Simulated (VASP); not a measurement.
# ScGa3 (Pm-3m) in VASP: further runs

ScGa3 is run at these levels: PBEsol; tasks: single point.

Program: VASP 6.6.1. These are calculated values, not measurements. Logs are shortened: lines on timing, memory, paths and dates and some standing lists are left out, and cuts for length are marked.

## (1) The cell of the first run

The structure is cubic, space group Pm-3m (No. 221). Conventional cell: a = 4.167 Å, b = 4.167 Å, c = 4.167 Å, α = 90.00°, β = 90.00°, γ = 90.00°. Within 3.9 Å of Sc (site symmetry m-3m) lie 12 Ga at 2.95 Å. Within 3.9 Å of Ga (site symmetry 4/mmm) lie 4 Sc at 2.95 Å and 8 Ga at 2.95 Å.

## (2) Single point, PBEsol

Contents of INCAR:

```
PREC = Accurate
ENCUT = 520
EDIFF = 1E-6
ISMEAR = -1
SIGMA = 0.05
LREAL = False
LASPH = True
NELM = 100
ALGO = Normal
ISIF = 2
LWAVE = False
LCHARG = False
GGA = PS
NBANDS = 33
```

Contents of KPOINTS:

```
Automatic mesh
0
Gamma
  6 6 6
```

Contents of POSCAR:

```
ScGa3
1.0
    4.1665428128      0.0000000000      0.0000000000
    0.0000000000      4.1665428128      0.0000000000
    0.0000000000      0.0000000000      4.1665428128
Sc Ga
1 3
Direct
    0.0000000000      0.0000000000      0.0000000000
    0.0000000000      0.5000000000      0.5000000000
    0.5000000000      0.0000000000      0.5000000000
    0.5000000000      0.5000000000      0.0000000000
```

Potentials or basis: VASP PAW PBE potentials, release 64 (Sc_sv, Ga_d).

Started as:

```bash
cat potpaw_PBE.64/Sc_sv/POTCAR potpaw_PBE.64/Ga_d/POTCAR > POTCAR
mpirun -np 1 vasp_std > vasp.out
```

OUTCAR:

```text
PREC = Accurate
   ENCUT = 520
   EDIFF = 1E-6
   ISMEAR = -1
   LREAL = False
   LASPH = True
   NELM = 100
   ISIF = 2
   GGA = PS

 ion  position               nearest neighbor table
   1  0.000  0.000  0.000-   2 2.95   3 2.95   4 2.95   2 2.95   3 2.95   2 2.95   4 2.95   2 2.95
                             3 2.95   4 2.95   3 2.95   4 2.95
   2  0.000  0.500  0.500-   1 2.95   1 2.95   1 2.95   1 2.95
   3  0.500  0.000  0.500-   1 2.95   1 2.95   1 2.95   1 2.95
   4  0.500  0.500  0.000-   1 2.95   1 2.95   1 2.95   1 2.95

  LATTYP: Found a simple cubic cell.
 ALAT       =     4.1665428128

  Lattice vectors:

 A1 = (   4.1665428128,   0.0000000000,   0.0000000000)
 A2 = (   0.0000000000,   4.1665428128,   0.0000000000)
 A3 = (   0.0000000000,   0.0000000000,   4.1665428128)

Analysis of symmetry for initial positions (statically):
=====================================================================
 Subroutine PRICEL returns:
 Original cell was already a primitive cell.

 Routine SETGRP: Setting up the symmetry group for a
 simple cubic supercell.

 Subroutine GETGRP returns: Found 48 space group operations
 (whereof 48 operations were pure point group operations)
 out of a pool of 48 trial point group operations.

The static configuration has the point symmetry O_h .

Analysis of symmetry for dynamics (positions and initial velocities):
=====================================================================
 Subroutine PRICEL returns:
 Original cell was already a primitive cell.

 Routine SETGRP: Setting up the symmetry group for a
 simple cubic supercell.

 Subroutine GETGRP returns: Found 48 space group operations
 (whereof 48 operations were pure point group operations)
 out of a pool of 48 trial point group operations.

The dynamic configuration has the point symmetry O_h .

 Subroutine INISYM returns: Found 48 space group operations
 (whereof 48 operations are pure point group operations),
 and found     1 'primitive' translations

----------------------------------------------------------------------------------------

                                     Primitive cell

  volume of cell :      72.3315

  direct lattice vectors                    reciprocal lattice vectors
     4.166542813  0.000000000  0.000000000     0.240007134  0.000000000  0.000000000
     0.000000000  4.166542813  0.000000000     0.000000000  0.240007134  0.000000000
     0.000000000  0.000000000  4.166542813     0.000000000  0.000000000  0.240007134

  length of vectors
     4.166542813  4.166542813  4.166542813     0.240007134  0.240007134  0.240007134

  position of ions in fractional coordinates (direct lattice)
     0.000000000  0.000000000  0.000000000
     0.000000000  0.500000000  0.500000000
     0.500000000  0.000000000  0.500000000
     0.500000000  0.500000000  0.000000000

  ion indices of the primitive-cell ions
   primitive index   ion index
                 1           1
                 2           2
                 3           3
                 4           4

----------------------------------------------------------------------------------------

 KPOINTS: Automatic mesh

Automatic generation of k-mesh.
 Grid dimensions read from file:
 generate k-points for:    6    6    6

 Generating k-lattice:

  Cartesian coordinates                     Fractional coordinates (reciprocal lattice)
     0.040001189  0.000000000  0.000000000     0.166666667  0.000000000  0.000000000
     0.000000000  0.040001189  0.000000000     0.000000000  0.166666667  0.000000000
     0.000000000  0.000000000  0.040001189     0.000000000  0.000000000  0.166666667

  Length of vectors
     0.040001189  0.040001189  0.040001189

  Shift w.r.t. Gamma in fractional coordinates (k-lattice)
     0.000000000  0.000000000  0.000000000

 Subroutine IBZKPT returns following result:
 ===========================================

 Found     20 irreducible k-points:

 Following reciprocal coordinates:
            Coordinates               Weight
  0.000000  0.000000  0.000000      1.000000
  0.166667  0.000000  0.000000      6.000000
  0.333333  0.000000  0.000000      6.000000
  0.500000  0.000000  0.000000      3.000000
  0.166667  0.166667  0.000000     12.000000
  0.333333  0.166667  0.000000     24.000000
[... 12 lines left out ...]
  0.500000  0.500000  0.333333      6.000000
  0.500000  0.500000  0.500000      1.000000
   k-points           NKPTS =     20   k-points in BZ     NKDIM =     20   number of bands    NBANDS=     33
   number of dos      NEDOS =    301   number of ions     NIONS =      4
   total plane-waves  NPLWV =  32768
   dimension x,y,z NGX =    32 NGY =   32 NGZ =   32
   dimension x,y,z NGXF=    64 NGYF=   64 NGZF=   64
   ions per type =               1   3
   NGX,Y,Z   is equivalent  to a cutoff of  12.77, 12.77, 12.77 a.u.
   NGXF,Y,Z  is equivalent  to a cutoff of  25.54, 25.54, 25.54 a.u.
 SYSTEM =  unknown system
   PREC   = accura    normal or accurate (medium, high low for compatibility)
   ISTART =      0    job   : 0-new  1-cont  2-samecut
   ICHARG =      2    charge: 1-file 2-atom 10-const
   ISPIN  =      1    spin polarized calculation?
   LNONCOLLINEAR =      F non collinear calculations
   LSORBIT =      F    spin-orbit coupling
   LASPH  =      T    aspherical Exc in radial PAW
   ENCUT  =  520.0 eV  38.22 Ry    6.18 a.u.   7.75  7.75  7.75*2*pi/ulx,y,z
   NELM   =    100;   NELMIN=  2; NELMDL= -5     # of ELM steps
   EDIFF  = 0.1E-05   stopping-criterion for ELM
   LREAL  =      F    real-space projection
   EDIFFG = 0.1E-04   stopping-criterion for IOM
   NSW    =      0    number of steps for IOM
   IBRION =     -1    ionic relax: 0-MD 1-quasi-New 2-CG
   NFREE  =      0    steps in history (QN), initial steepest desc. (CG)
   ISIF   =      2    stress and relaxation
   ISYM   =      2    0-nonsym 1-usesym 2-fastsym
   POTIM  = 0.5000    time-step for ionic-motion
   TEBEG  =    0.0;   TEEND  =   0.0 temperature during run
   PSTRESS=    0.0 pullay stress
   NELECT =      50.0000    total number of electrons
   NUPDOWN=      -1.0000    fix difference up-down
   EMIN   =  10.00;   EMAX   =-10.00  energy-range for DOS
   EFERMI =   0.00;   METHOD = LEGACY
   ISMEAR =    -1;   SIGMA  =   0.05  broadening in eV -4-tet -1-fermi 0-gaus
   EFERMI_NEDOS =   21; number of points for ismear=-14 and -15
   IALGO  =     38    algorithm
   IMIX   =      4    mixing-type and parameters
     AMIX     =   0.40;   BMIX     =  1.00
     AMIX_MAG =   1.60;   BMIX_MAG =  1.00
  volume/ion in A,a.u.               =      18.08       122.03
  Fermi-wavevector in a.u.,A,eV,Ry     =   1.447512  2.735402 28.508184  2.095292
  Thomas-Fermi vector in A             =   2.565459
   LORBIT       =      0    0 simple, 1 ext, 2 COOP (PROOUT), +10 PAW based schemes
   GGA     = PS    functional components
   LHFCALC =     F    Hartree Fock is set to
   AEXX    =    0.0000 exact exchange contribution
   IVDW    =     0    specifies the selected vdW correction
   LEPSILON=     F    determine dielectric tensor
   LRPA    =     F    only Hartree local field effects (RPA)
 non-spin polarized calculation
  energy-cutoff  :      520.00
  volume of cell :       72.33
 maximum number of plane-waves:      1980
 NGX is ok and might be reduce to    32
   NGX = 15   NGY = 15   NGZ = 15

 number of electron      49.9999958 magnetization

 Free energy of the ion-electron system (eV)
  ---------------------------------------------------
  ext. energy  EPLUGINS =         0.00000000
  ---------------------------------------------------
  free energy    TOTEN  =       -18.78752655 eV

  energy without entropy =      -18.77926852  energy(sigma->0) =      -18.78339753

 E-fermi :   5.8543     XC(G=0): -11.3629

 val. band max:        5.8187749025   @ k =   0.3333   0.3333   0.0000
 cond. band min:       6.0067420079   @ k =   0.3333   0.3333   0.0000
 fundamental gap:      0.1879671054
 Fermi energy:         5.8543497466

 k-point     1 :       0.0000    0.0000    0.0000
  band No.  band energies     occupation
      1     -43.4424      2.00000
      2     -22.1936      2.00000
      3     -22.1936      2.00000
      4     -22.1936      2.00000
      5      -9.1791      2.00000
      6      -9.1561      2.00000
[... 25 lines left out ...]
     32      10.6376      0.00000
     33      10.6376      0.00000

 k-point     2 :       0.1667    0.0000    0.0000
  band No.  band energies     occupation
      1     -43.4422      2.00000
      2     -22.1999      2.00000
      3     -22.1933      2.00000
      4     -22.1933      2.00000
      5      -9.1590      2.00000
      6      -9.1505      2.00000
[... 25 lines left out ...]
     32      10.8152      0.00000
     33      10.8153      0.00000

 k-point     3 :       0.3333    0.0000    0.0000
  band No.  band energies     occupation
      1     -43.4417      2.00000
      2     -22.2126      2.00000
      3     -22.1928      2.00000
      4     -22.1928      2.00000
      5      -9.1383      2.00000
      6      -9.1104      2.00000
[... 25 lines left out ...]
     32      10.1540      0.00000
     33      10.2995      0.00000

 k-point     4 :       0.5000    0.0000    0.0000
  band No.  band energies     occupation
      1     -43.4415      2.00000
      2     -22.2189      2.00000
      3     -22.1925      2.00000
      4     -22.1925      2.00000
      5      -9.1317      2.00000
      6      -9.0773      2.00000
[... 25 lines left out ...]
     32       9.5930      0.00000
     33       9.5930      0.00000

 k-point     5 :       0.1667    0.1667    0.0000
  band No.  band energies     occupation
      1     -43.4420      2.00000
      2     -22.2000      2.00000
      3     -22.1989      2.00000
      4     -22.1930      2.00000
      5      -9.1442      2.00000
      6      -9.1353      2.00000
[... 460 lines left out ...]
 k-point    18 :       0.5000    0.3333    0.3333
  band No.  band energies     occupation
      1     -43.4402      2.00000
      2     -22.2130      2.00000
      3     -22.2075      2.00000
      4     -22.2064      2.00000
      5      -9.0885      2.00000
      6      -9.0661      2.00000
[... 25 lines left out ...]
     32       9.9945      0.00000
     33      12.7854      0.00000

 k-point    19 :       0.5000    0.5000    0.3333
  band No.  band energies     occupation
      1     -43.4400      2.00000
      2     -22.2120      2.00000
      3     -22.2120      2.00000
      4     -22.2062      2.00000
      5      -9.0759      2.00000
      6      -9.0751      2.00000
[... 25 lines left out ...]
     32       9.2340      0.00000
     33      14.0992      0.00000

 k-point    20 :       0.5000    0.5000    0.5000
  band No.  band energies     occupation
      1     -43.4398      2.00000
      2     -22.2110      2.00000
      3     -22.2110      2.00000
      4     -22.2110      2.00000
      5      -9.0878      2.00000
      6      -9.0878      2.00000
[... 25 lines left out ...]
     32       9.2413      0.00000
     33      15.8245      0.00000

------------------------ aborting loop because EDIFF is reached ----------------------------------------

  FORCE on cell =-STRESS in cart. coord.  units (eV):
  Direction    XX          YY          ZZ          XY          YZ          ZX
  --------------------------------------------------------------------------------------
  -------------------------------------------------------------------------------------
  Total       -2.6220728     -2.6220728     -2.6220728      0.0000000      0.0000000      0.0000000
  in kB      -58.0801575    -58.0801575    -58.0801575      0.0000000      0.0000000      0.0000000
  external PRESSURE =     -58.0801575 kB  Pullay stress =       0.0000000 kB

 VOLUME and BASIS-vectors are now :
 -----------------------------------------------------------------------------
  energy-cutoff  :      520.00
  volume of cell :       72.33
      direct lattice vectors                 reciprocal lattice vectors
     4.166542813  0.000000000  0.000000000     0.240007134  0.000000000  0.000000000
     0.000000000  4.166542813  0.000000000     0.000000000  0.240007134  0.000000000
     0.000000000  0.000000000  4.166542813     0.000000000  0.000000000  0.240007134

 POSITION                                       TOTAL-FORCE (eV/Angst)
 -----------------------------------------------------------------------------------
      0.00000      0.00000      0.00000         0.000000      0.000000      0.000000
      0.00000      2.08327      2.08327         0.000000      0.000000      0.000000
      2.08327      0.00000      2.08327         0.000000      0.000000      0.000000
      2.08327      2.08327      0.00000         0.000000      0.000000      0.000000
 -----------------------------------------------------------------------------------
    total drift:                                0.000000     -0.000000     -0.000000

  FREE ENERGIE OF THE ION-ELECTRON SYSTEM (eV)
  ---------------------------------------------------
  free  energy   TOTEN  =       -18.7875265465 eV

  energy  without entropy=      -18.7792685190  energy(sigma->0) =      -18.78339753
```

Wall time 71 s (1 thread of AMD EPYC 7R13, shared host); peak memory 0.16 GiB.

Results:

| Item | Value |
| --- | --- |
| Free energy | -18.7875 eV |
| Pressure | -5.8 GPa |
| Band gap on the k mesh | zero (band 25 reaches 6.09 eV, above the bottom of band 26 at 2.89 eV) |

Levels at points of the mesh, in eV from the Fermi level:
```csv
k point,band 22,band 23,band 24,band 25,band 26,band 27,band 28,band 29
"(0.00, 0.00, 0.00)",-3.20,-1.88,-1.88,-1.88,1.62,1.62,1.62,2.87
"(0.50, 0.00, 0.00)",-1.57,-1.57,-1.48,-1.12,1.38,1.38,1.72,1.74
"(0.50, 0.50, 0.00)",-6.38,-4.21,-0.41,-0.41,1.28,1.96,2.10,2.13
"(0.50, 0.50, 0.50)",-5.59,-4.28,-2.96,-2.96,-2.96,2.05,2.36,2.36
```

Caveat: the PAW data sets were made with another functional, which shifts forces and pressure a little.

(Part 1 of 2 ends here.)
